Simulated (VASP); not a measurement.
# TbTl (Pm-3m) in VASP: further runs, part 6 of 7

VASP 6.6.1. The steps go on from the part before.

**79. Equation of state, PBE, collinear spin, ferromagnetic start, 27.38 Å³/atom**

The input, INCAR:

```
ADDGRID = F
ALGO = Normal
EDIFF = 1E-6
ENCUT = 900
GGA = PE
ISIF = 2
ISMEAR = 0
ISPIN = 2
LASPH = T
LCHARG = F
LMAXMIX = 6
LORBIT = 11
LREAL = F
LWAVE = F
MAGMOM = 0 6
NELM = 100
PREC = Accurate
SIGMA = 0.2
```

The input, KPOINTS:

```
k-points
0
Gamma
  5 5 5
```

The input, POSCAR:

```
TbTl
1.0
    3.7972301440      0.0000000000      0.0000000000
    0.0000000000      3.7972301440      0.0000000000
    0.0000000000      0.0000000000      3.7972301440
Tl Tb
1 1
Direct
    0.5000000000      0.5000000000      0.5000000000
    0.0000000000      0.0000000000      0.0000000000
```

Started as:

```bash
cat potpaw_PBE.64/Tl_d/POTCAR potpaw_PBE.64/Tb/POTCAR > POTCAR
mpirun -np 1 vasp_std > vasp.out
```

It took 80 s on 1 thread of Intel Xeon 6975P-C (Granite Rapids), shared host; peak memory 0.33 GiB.

The run converged, but some of its settings lie outside the range that counts as converged, so its numbers aren't taken as properties of the crystal.

What came out:

* Free energy: -12.5887 eV
* Pressure: 2.0 GPa
* Band gap on the k mesh: none (metal or under the smearing width)
* Net moment: 6.07 μB per cell
* Site moments: Tl +0.00; Tb +5.71 μB
* Valence electrons inside the program's atomic spheres: Tl 11.37; Tb 16.31

Caveat: the magnetic or orbital state may not be the lowest; without U or exact exchange the f levels are misplaced, which can shift volumes.

**80. Equation of state, PBE, collinear spin, ferromagnetic start, 25.78 Å³/atom**

INCAR, as its differences from that of step 79:

```diff
@@ -3,3 +3,3 @@
 EDIFF = 1E-6
-ENCUT = 900
+ENCUT = 280
 GGA = PE
```

The input, KPOINTS:

```
k-points
0
Gamma
  10 10 10
```

The input, POSCAR:

```
TbTl
1.0
    3.7220176052      0.0000000000      0.0000000000
    0.0000000000      3.7220176052      0.0000000000
    0.0000000000      0.0000000000      3.7220176052
Tl Tb
1 1
Direct
    0.5000000000      0.5000000000      0.5000000000
    0.0000000000      0.0000000000      0.0000000000
```

Started as:

```bash
cat potpaw_PBE.64/Tl_d/POTCAR potpaw_PBE.64/Tb/POTCAR > POTCAR
mpirun -np 1 vasp_std > vasp.out
```

Run time: 33 s. Hardware: 1 thread of Intel Xeon 6975P-C (Granite Rapids), shared host; peak memory 0.17 GiB.

The run converged, but a check on its numbers failed (symmetry, net force, bounds or a known fault of this set-up), so they aren't taken as properties of the crystal.

Caveat: the cutoff lies under the usual one of these potentials, so the numbers hold a large basis-set error; the magnetic or orbital state may not be the lowest; without U or exact exchange the f levels are misplaced, which can shift volumes.

**81. Equation of state, PBE, collinear spin, ferromagnetic start, 27.38 Å³/atom**

INCAR is that of step 80.

KPOINTS is that of step 80.

The input, POSCAR:

```
TbTl
1.0
    3.7972301440      0.0000000000      0.0000000000
    0.0000000000      3.7972301440      0.0000000000
    0.0000000000      0.0000000000      3.7972301440
Tl Tb
1 1
Direct
    0.5000000000      0.5000000000      0.5000000000
    0.0000000000      0.0000000000      0.0000000000
```

Potentials or basis: VASP PAW PBE potentials, release 64 (Tl_d, Tb).

Started as:

```bash
cat potpaw_PBE.64/Tl_d/POTCAR potpaw_PBE.64/Tb/POTCAR > POTCAR
mpirun -np 1 vasp_std > vasp.out
```

It took 37 s on 1 thread of Intel Xeon 6975P-C (Granite Rapids), shared host; peak memory 0.19 GiB.

The run converged, but a check on its numbers failed (symmetry, net force, bounds or a known fault of this set-up), so they aren't taken as properties of the crystal.

Caveat: the cutoff lies under the usual one of these potentials, so the numbers hold a large basis-set error; the magnetic or orbital state may not be the lowest; without U or exact exchange the f levels are misplaced, which can shift volumes.

**82. Equation of state, PBE, collinear spin, ferromagnetic start, 25.78 Å³/atom**

INCAR, as its differences from that of step 81:

```diff
@@ -3,3 +3,3 @@
 EDIFF = 1E-6
-ENCUT = 280
+ENCUT = 340
 GGA = PE
```

KPOINTS is that of step 81.

The input, POSCAR:

```
TbTl
1.0
    3.7220176052      0.0000000000      0.0000000000
    0.0000000000      3.7220176052      0.0000000000
    0.0000000000      0.0000000000      3.7220176052
Tl Tb
1 1
Direct
    0.5000000000      0.5000000000      0.5000000000
    0.0000000000      0.0000000000      0.0000000000
```

Started as:

```bash
cat potpaw_PBE.64/Tl_d/POTCAR potpaw_PBE.64/Tb/POTCAR > POTCAR
mpirun -np 1 vasp_std > vasp.out
```

Wall time 56 s (1 thread of Intel Xeon 6975P-C (Granite Rapids), shared host); peak memory 0.2 GiB.

The run converged, but some of its settings lie outside the range that counts as converged, so its numbers aren't taken as properties of the crystal.

What came out:

| Property | Result |
| --- | --- |
| Free energy | -12.4755 eV |
| Band gap on the k mesh | none (metal or under the smearing width) |
| Net moment | 6.01 μB per cell |
| Site moments | Tl -0.03; Tb +5.72 μB |
| Valence electrons inside the program's atomic spheres | Tl 11.40; Tb 16.33 |

Caveat: the cutoff is under 1.25 times the usual one of these potentials, so pressure, stress and relaxed cells hold a basis-set (Pulay) error; the magnetic or orbital state may not be the lowest; without U or exact exchange the f levels are misplaced, which can shift volumes.

**83. Equation of state, PBE, collinear spin, ferromagnetic start, 27.38 Å³/atom**

INCAR is that of step 82.

KPOINTS is that of step 82.

The input, POSCAR:

```
TbTl
1.0
    3.7972301440      0.0000000000      0.0000000000
    0.0000000000      3.7972301440      0.0000000000
    0.0000000000      0.0000000000      3.7972301440
Tl Tb
1 1
Direct
    0.5000000000      0.5000000000      0.5000000000
    0.0000000000      0.0000000000      0.0000000000
```

Started as:

```bash
cat potpaw_PBE.64/Tl_d/POTCAR potpaw_PBE.64/Tb/POTCAR > POTCAR
mpirun -np 1 vasp_std > vasp.out
```

Run time: 65 s. Hardware: 1 thread of Intel Xeon 6975P-C (Granite Rapids), shared host; peak memory 0.2 GiB.

These settings aren't checked as converged: the numbers below hold their error.

What came out:

```yaml
Free_energy: -12.5551 eV
Band_gap_on_the_k_mesh: none (metal or under the smearing width)
Net_moment: 5.97 μB per cell
Site_moments: Tl -0.02; Tb +5.68 μB
Valence_electrons_inside_the_program's_atomic_spheres: Tl 11.36; Tb 16.30
```

Caveat: the cutoff is under 1.25 times the usual one of these potentials, so pressure, stress and relaxed cells hold a basis-set (Pulay) error; the magnetic or orbital state may not be the lowest; without U or exact exchange the f levels are misplaced, which can shift volumes.

**84. Equation of state, PBE, collinear spin, ferromagnetic start, 25.78 Å³/atom**

INCAR, as its differences from that of step 83:

```diff
@@ -3,3 +3,3 @@
 EDIFF = 1E-6
-ENCUT = 340
+ENCUT = 400
 GGA = PE
```

KPOINTS is that of step 83.

The input, POSCAR:

```
TbTl
1.0
    3.7220176052      0.0000000000      0.0000000000
    0.0000000000      3.7220176052      0.0000000000
    0.0000000000      0.0000000000      3.7220176052
Tl Tb
1 1
Direct
    0.5000000000      0.5000000000      0.5000000000
    0.0000000000      0.0000000000      0.0000000000
```

Potentials or basis: VASP PAW PBE potentials, release 64 (Tl_d, Tb).

Started as:

```bash
cat potpaw_PBE.64/Tl_d/POTCAR potpaw_PBE.64/Tb/POTCAR > POTCAR
mpirun -np 1 vasp_std > vasp.out
```

It took 65 s on 1 thread of Intel Xeon 6975P-C (Granite Rapids), shared host; peak memory 0.21 GiB.

The run converged, but some of its settings lie outside the range that counts as converged, so its numbers aren't taken as properties of the crystal.

Results:

```
Free energy                                           : -12.5059 eV
Pressure                                              : 5.2 GPa
Band gap on the k mesh                                : none (metal or under the smearing width)
Net moment                                            : 6.02 μB per cell
Site moments                                          : Tl -0.03; Tb +5.73 μB
Valence electrons inside the program's atomic spheres : Tl 11.40; Tb 16.33
```

Caveat: the cutoff is under 1.25 times the usual one of these potentials, so pressure, stress and relaxed cells hold a basis-set (Pulay) error; the magnetic or orbital state may not be the lowest; without U or exact exchange the f levels are misplaced, which can shift volumes.

**85. Equation of state, PBE, collinear spin, ferromagnetic start, 27.38 Å³/atom**

INCAR is that of step 84.

KPOINTS is that of step 84.

The input, POSCAR:

```
TbTl
1.0
    3.7972301440      0.0000000000      0.0000000000
    0.0000000000      3.7972301440      0.0000000000
    0.0000000000      0.0000000000      3.7972301440
Tl Tb
1 1
Direct
    0.5000000000      0.5000000000      0.5000000000
    0.0000000000      0.0000000000      0.0000000000
```

Started as:

```bash
cat potpaw_PBE.64/Tl_d/POTCAR potpaw_PBE.64/Tb/POTCAR > POTCAR
mpirun -np 1 vasp_std > vasp.out
```

Wall time 1.9 min (1 thread of Intel Xeon 6975P-C (Granite Rapids), shared host); peak memory 0.24 GiB.

These settings aren't checked as converged: the numbers below hold their error.

What came out:

| Item | Value |
| --- | --- |
| Free energy | -12.5840 eV |
| Pressure | 1.5 GPa |
| Band gap on the k mesh | none (metal or under the smearing width) |
| Net moment | 5.98 μB per cell |
| Site moments | Tl -0.02; Tb +5.70 μB |
| Valence electrons inside the program's atomic spheres | Tl 11.36; Tb 16.31 |

Caveat: the cutoff is under 1.25 times the usual one of these potentials, so pressure, stress and relaxed cells hold a basis-set (Pulay) error; the magnetic or orbital state may not be the lowest; without U or exact exchange the f levels are misplaced, which can shift volumes.

**86. Equation of state, PBE, collinear spin, ferromagnetic start, 25.78 Å³/atom**

INCAR, as its differences from that of step 85:

```diff
@@ -3,3 +3,3 @@
 EDIFF = 1E-6
-ENCUT = 400
+ENCUT = 460
 GGA = PE
```

KPOINTS is that of step 85.

The input, POSCAR:

```
TbTl
1.0
    3.7220176052      0.0000000000      0.0000000000
    0.0000000000      3.7220176052      0.0000000000
    0.0000000000      0.0000000000      3.7220176052
Tl Tb
1 1
Direct
    0.5000000000      0.5000000000      0.5000000000
    0.0000000000      0.0000000000      0.0000000000
```

Started as:

```bash
cat potpaw_PBE.64/Tl_d/POTCAR potpaw_PBE.64/Tb/POTCAR > POTCAR
mpirun -np 1 vasp_std > vasp.out
```

Run time: 1.9 min. Hardware: 1 thread of Intel Xeon 6975P-C (Granite Rapids), shared host; peak memory 0.25 GiB.

These settings aren't checked as converged: the numbers below hold their error.

What came out:

```
Free energy                                           : -12.5196 eV
Pressure                                              : 5.7 GPa
Band gap on the k mesh                                : none (metal or under the smearing width)
Net moment                                            : 6.02 μB per cell
Site moments                                          : Tl -0.03; Tb +5.73 μB
Valence electrons inside the program's atomic spheres : Tl 11.40; Tb 16.34
```

Caveat: the magnetic or orbital state may not be the lowest; without U or exact exchange the f levels are misplaced, which can shift volumes.

**87. Equation of state, PBE, collinear spin, ferromagnetic start, 27.38 Å³/atom**

INCAR is that of step 86.

KPOINTS is that of step 86.

The input, POSCAR:

```
TbTl
1.0
    3.7972301440      0.0000000000      0.0000000000
    0.0000000000      3.7972301440      0.0000000000
    0.0000000000      0.0000000000      3.7972301440
Tl Tb
1 1
Direct
    0.5000000000      0.5000000000      0.5000000000
    0.0000000000      0.0000000000      0.0000000000
```

Potentials or basis: VASP PAW PBE potentials, release 64 (Tl_d, Tb).

Started as:

```bash
cat potpaw_PBE.64/Tl_d/POTCAR potpaw_PBE.64/Tb/POTCAR > POTCAR
mpirun -np 1 vasp_std > vasp.out
```

Run time: 2.1 min. Hardware: 1 thread of Intel Xeon 6975P-C (Granite Rapids), shared host; peak memory 0.24 GiB.

The run converged, but some of its settings lie outside the range that counts as converged, so its numbers aren't taken as properties of the crystal.

Results:

| Item | Value |
| --- | --- |
| Free energy | -12.5976 eV |
| Pressure | 2.1 GPa |
| Band gap on the k mesh | none (metal or under the smearing width) |
| Net moment | 5.98 μB per cell |
| Site moments | Tl -0.02; Tb +5.69 μB |
| Valence electrons inside the program's atomic spheres | Tl 11.36; Tb 16.31 |

Caveat: the magnetic or orbital state may not be the lowest; without U or exact exchange the f levels are misplaced, which can shift volumes.

**88. Equation of state, PBE, collinear spin, ferromagnetic start, 25.78 Å³/atom**

INCAR, as its differences from that of step 87:

```diff
@@ -17,2 +17,2 @@
 PREC = Accurate
-SIGMA = 0.2
+SIGMA = 0.4
```

KPOINTS is that of step 87.

The input, POSCAR:

```
TbTl
1.0
    3.7220176052      0.0000000000      0.0000000000
    0.0000000000      3.7220176052      0.0000000000
    0.0000000000      0.0000000000      3.7220176052
Tl Tb
1 1
Direct
    0.5000000000      0.5000000000      0.5000000000
    0.0000000000      0.0000000000      0.0000000000
```

Started as:

```bash
cat potpaw_PBE.64/Tl_d/POTCAR potpaw_PBE.64/Tb/POTCAR > POTCAR
mpirun -np 1 vasp_std > vasp.out
```

Wall time 3 min (1 thread of Intel Xeon 6975P-C (Granite Rapids), shared host); peak memory 0.26 GiB.

These settings aren't checked as converged: the numbers below hold their error.

What came out:

- Free energy: -12.6997 eV
- Pressure: 6.1 GPa
- Band gap on the k mesh: none (metal or under the smearing width)
- Net moment: 5.95 μB per cell
- Site moments: Tl -0.02; Tb +5.69 μB
- Valence electrons inside the program's atomic spheres: Tl 11.40; Tb 16.34

Caveat: the magnetic or orbital state may not be the lowest; without U or exact exchange the f levels are misplaced, which can shift volumes.

**89. Equation of state, PBE, collinear spin, ferromagnetic start, 27.38 Å³/atom**

INCAR is that of step 88.

KPOINTS is that of step 88.

The input, POSCAR:

```
TbTl
1.0
    3.7972301440      0.0000000000      0.0000000000
    0.0000000000      3.7972301440      0.0000000000
    0.0000000000      0.0000000000      3.7972301440
Tl Tb
1 1
Direct
    0.5000000000      0.5000000000      0.5000000000
    0.0000000000      0.0000000000      0.0000000000
```

Started as:

```bash
cat potpaw_PBE.64/Tl_d/POTCAR potpaw_PBE.64/Tb/POTCAR > POTCAR
mpirun -np 1 vasp_std > vasp.out
```

Run time: 1.9 min. Hardware: 1 thread of Intel Xeon 6975P-C (Granite Rapids), shared host; peak memory 0.25 GiB.

These settings aren't checked as converged: the numbers below hold their error.

What came out:

```yaml
Free_energy: -12.7848 eV
Pressure: 2.2 GPa
Band_gap_on_the_k_mesh: none (metal or under the smearing width)
Net_moment: 5.91 μB per cell
Site_moments: Tl -0.02; Tb +5.66 μB
Valence_electrons_inside_the_program's_atomic_spheres: Tl 11.36; Tb 16.32
```

Caveat: the magnetic or orbital state may not be the lowest; without U or exact exchange the f levels are misplaced, which can shift volumes.

**90. Equation of state, PBE, collinear spin, ferromagnetic start, 25.78 Å³/atom**

INCAR, as its differences from that of step 89:

```diff
@@ -17,2 +17,2 @@
 PREC = Accurate
-SIGMA = 0.4
+SIGMA = 0.1
```

KPOINTS is that of step 89.

The input, POSCAR:

```
TbTl
1.0
    3.7220176052      0.0000000000      0.0000000000
    0.0000000000      3.7220176052      0.0000000000
    0.0000000000      0.0000000000      3.7220176052
Tl Tb
1 1
Direct
    0.5000000000      0.5000000000      0.5000000000
    0.0000000000      0.0000000000      0.0000000000
```

Potentials or basis: VASP PAW PBE potentials, release 64 (Tl_d, Tb).

Started as:

```bash
cat potpaw_PBE.64/Tl_d/POTCAR potpaw_PBE.64/Tb/POTCAR > POTCAR
mpirun -np 1 vasp_std > vasp.out
```

Run time: 4.4 min. Hardware: 1 thread of Intel Xeon 6975P-C (Granite Rapids), shared host; peak memory 0.26 GiB.

The run converged, but some of its settings lie outside the range that counts as converged, so its numbers aren't taken as properties of the crystal.

Results:

- Free energy: -12.4763 eV
- Pressure: 5.4 GPa
- Band gap on the k mesh: none (metal or under the smearing width)
- Net moment: 6.06 μB per cell
- Site moments: Tl -0.03; Tb +5.75 μB
- Valence electrons inside the program's atomic spheres: Tl 11.40; Tb 16.33

Caveat: the magnetic or orbital state may not be the lowest; without U or exact exchange the f levels are misplaced, which can shift volumes.

**91. Equation of state, PBE, collinear spin, ferromagnetic start, 27.38 Å³/atom**

INCAR is that of step 90.

KPOINTS is that of step 90.

The input, POSCAR:

```
TbTl
1.0
    3.7972301440      0.0000000000      0.0000000000
    0.0000000000      3.7972301440      0.0000000000
    0.0000000000      0.0000000000      3.7972301440
Tl Tb
1 1
Direct
    0.5000000000      0.5000000000      0.5000000000
    0.0000000000      0.0000000000      0.0000000000
```

Started as:

```bash
cat potpaw_PBE.64/Tl_d/POTCAR potpaw_PBE.64/Tb/POTCAR > POTCAR
mpirun -np 1 vasp_std > vasp.out
```

Wall time 2.5 min (1 thread of Intel Xeon 6975P-C (Granite Rapids), shared host); peak memory 0.26 GiB.

These settings aren't checked as converged: the numbers below hold their error.

What came out:

- Free energy: -12.5497 eV
- Pressure: 1.6 GPa
- Band gap on the k mesh: none (metal or under the smearing width)
- Net moment: 6.03 μB per cell
- Site moments: Tl -0.02; Tb +5.72 μB
- Valence electrons inside the program's atomic spheres: Tl 11.36; Tb 16.31

Caveat: the magnetic or orbital state may not be the lowest; without U or exact exchange the f levels are misplaced, which can shift volumes.

**92. Equation of state, PBE, collinear spin, ferromagnetic start, 25.78 Å³/atom**

INCAR, as its differences from that of step 91:

```diff
@@ -17,2 +17,2 @@
 PREC = Accurate
-SIGMA = 0.1
+SIGMA = 0.05
```

KPOINTS is that of step 91.

The input, POSCAR:

```
TbTl
1.0
    3.7220176052      0.0000000000      0.0000000000
    0.0000000000      3.7220176052      0.0000000000
    0.0000000000      0.0000000000      3.7220176052
Tl Tb
1 1
Direct
    0.5000000000      0.5000000000      0.5000000000
    0.0000000000      0.0000000000      0.0000000000
```

Started as:

```bash
cat potpaw_PBE.64/Tl_d/POTCAR potpaw_PBE.64/Tb/POTCAR > POTCAR
mpirun -np 1 vasp_std > vasp.out
```

It took 1.9 min on 1 thread of Intel Xeon 6975P-C (Granite Rapids), shared host; peak memory 0.25 GiB.

These settings aren't checked as converged: the numbers below hold their error.

What came out:

```
Free energy                                           : -12.3520 eV
Pressure                                              : 6.5 GPa
Band gap on the k mesh                                : none (metal or under the smearing width)
Net moment                                            : 6.12 μB per cell
Site moments                                          : Tl -0.01; Tb +5.74 μB
Valence electrons inside the program's atomic spheres : Tl 11.40; Tb 16.35
```

Caveat: the magnetic or orbital state may not be the lowest; without U or exact exchange the f levels are misplaced, which can shift volumes.

**93. Equation of state, PBE, collinear spin, ferromagnetic start, 27.38 Å³/atom**

INCAR is that of step 92.

KPOINTS is that of step 92.

The input, POSCAR:

```
TbTl
1.0
    3.7972301440      0.0000000000      0.0000000000
    0.0000000000      3.7972301440      0.0000000000
    0.0000000000      0.0000000000      3.7972301440
Tl Tb
1 1
Direct
    0.5000000000      0.5000000000      0.5000000000
    0.0000000000      0.0000000000      0.0000000000
```

Potentials or basis: VASP PAW PBE potentials, release 64 (Tl_d, Tb).

Started as:

```bash
cat potpaw_PBE.64/Tl_d/POTCAR potpaw_PBE.64/Tb/POTCAR > POTCAR
mpirun -np 1 vasp_std > vasp.out
```

Wall time 2.2 min (1 thread of Intel Xeon 6975P-C (Granite Rapids), shared host); peak memory 0.25 GiB.

These settings aren't checked as converged: the numbers below hold their error.

Results:

| Property | Result |
| --- | --- |
| Free energy | -12.4337 eV |
| Pressure | 2.2 GPa |
| Band gap on the k mesh | none (metal or under the smearing width) |
| Net moment | 6.11 μB per cell |
| Site moments | Tl +0.00; Tb +5.72 μB |
| Valence electrons inside the program's atomic spheres | Tl 11.36; Tb 16.32 |

Caveat: the magnetic or orbital state may not be the lowest; without U or exact exchange the f levels are misplaced, which can shift volumes.

(Part 6 of 7 ends here.)
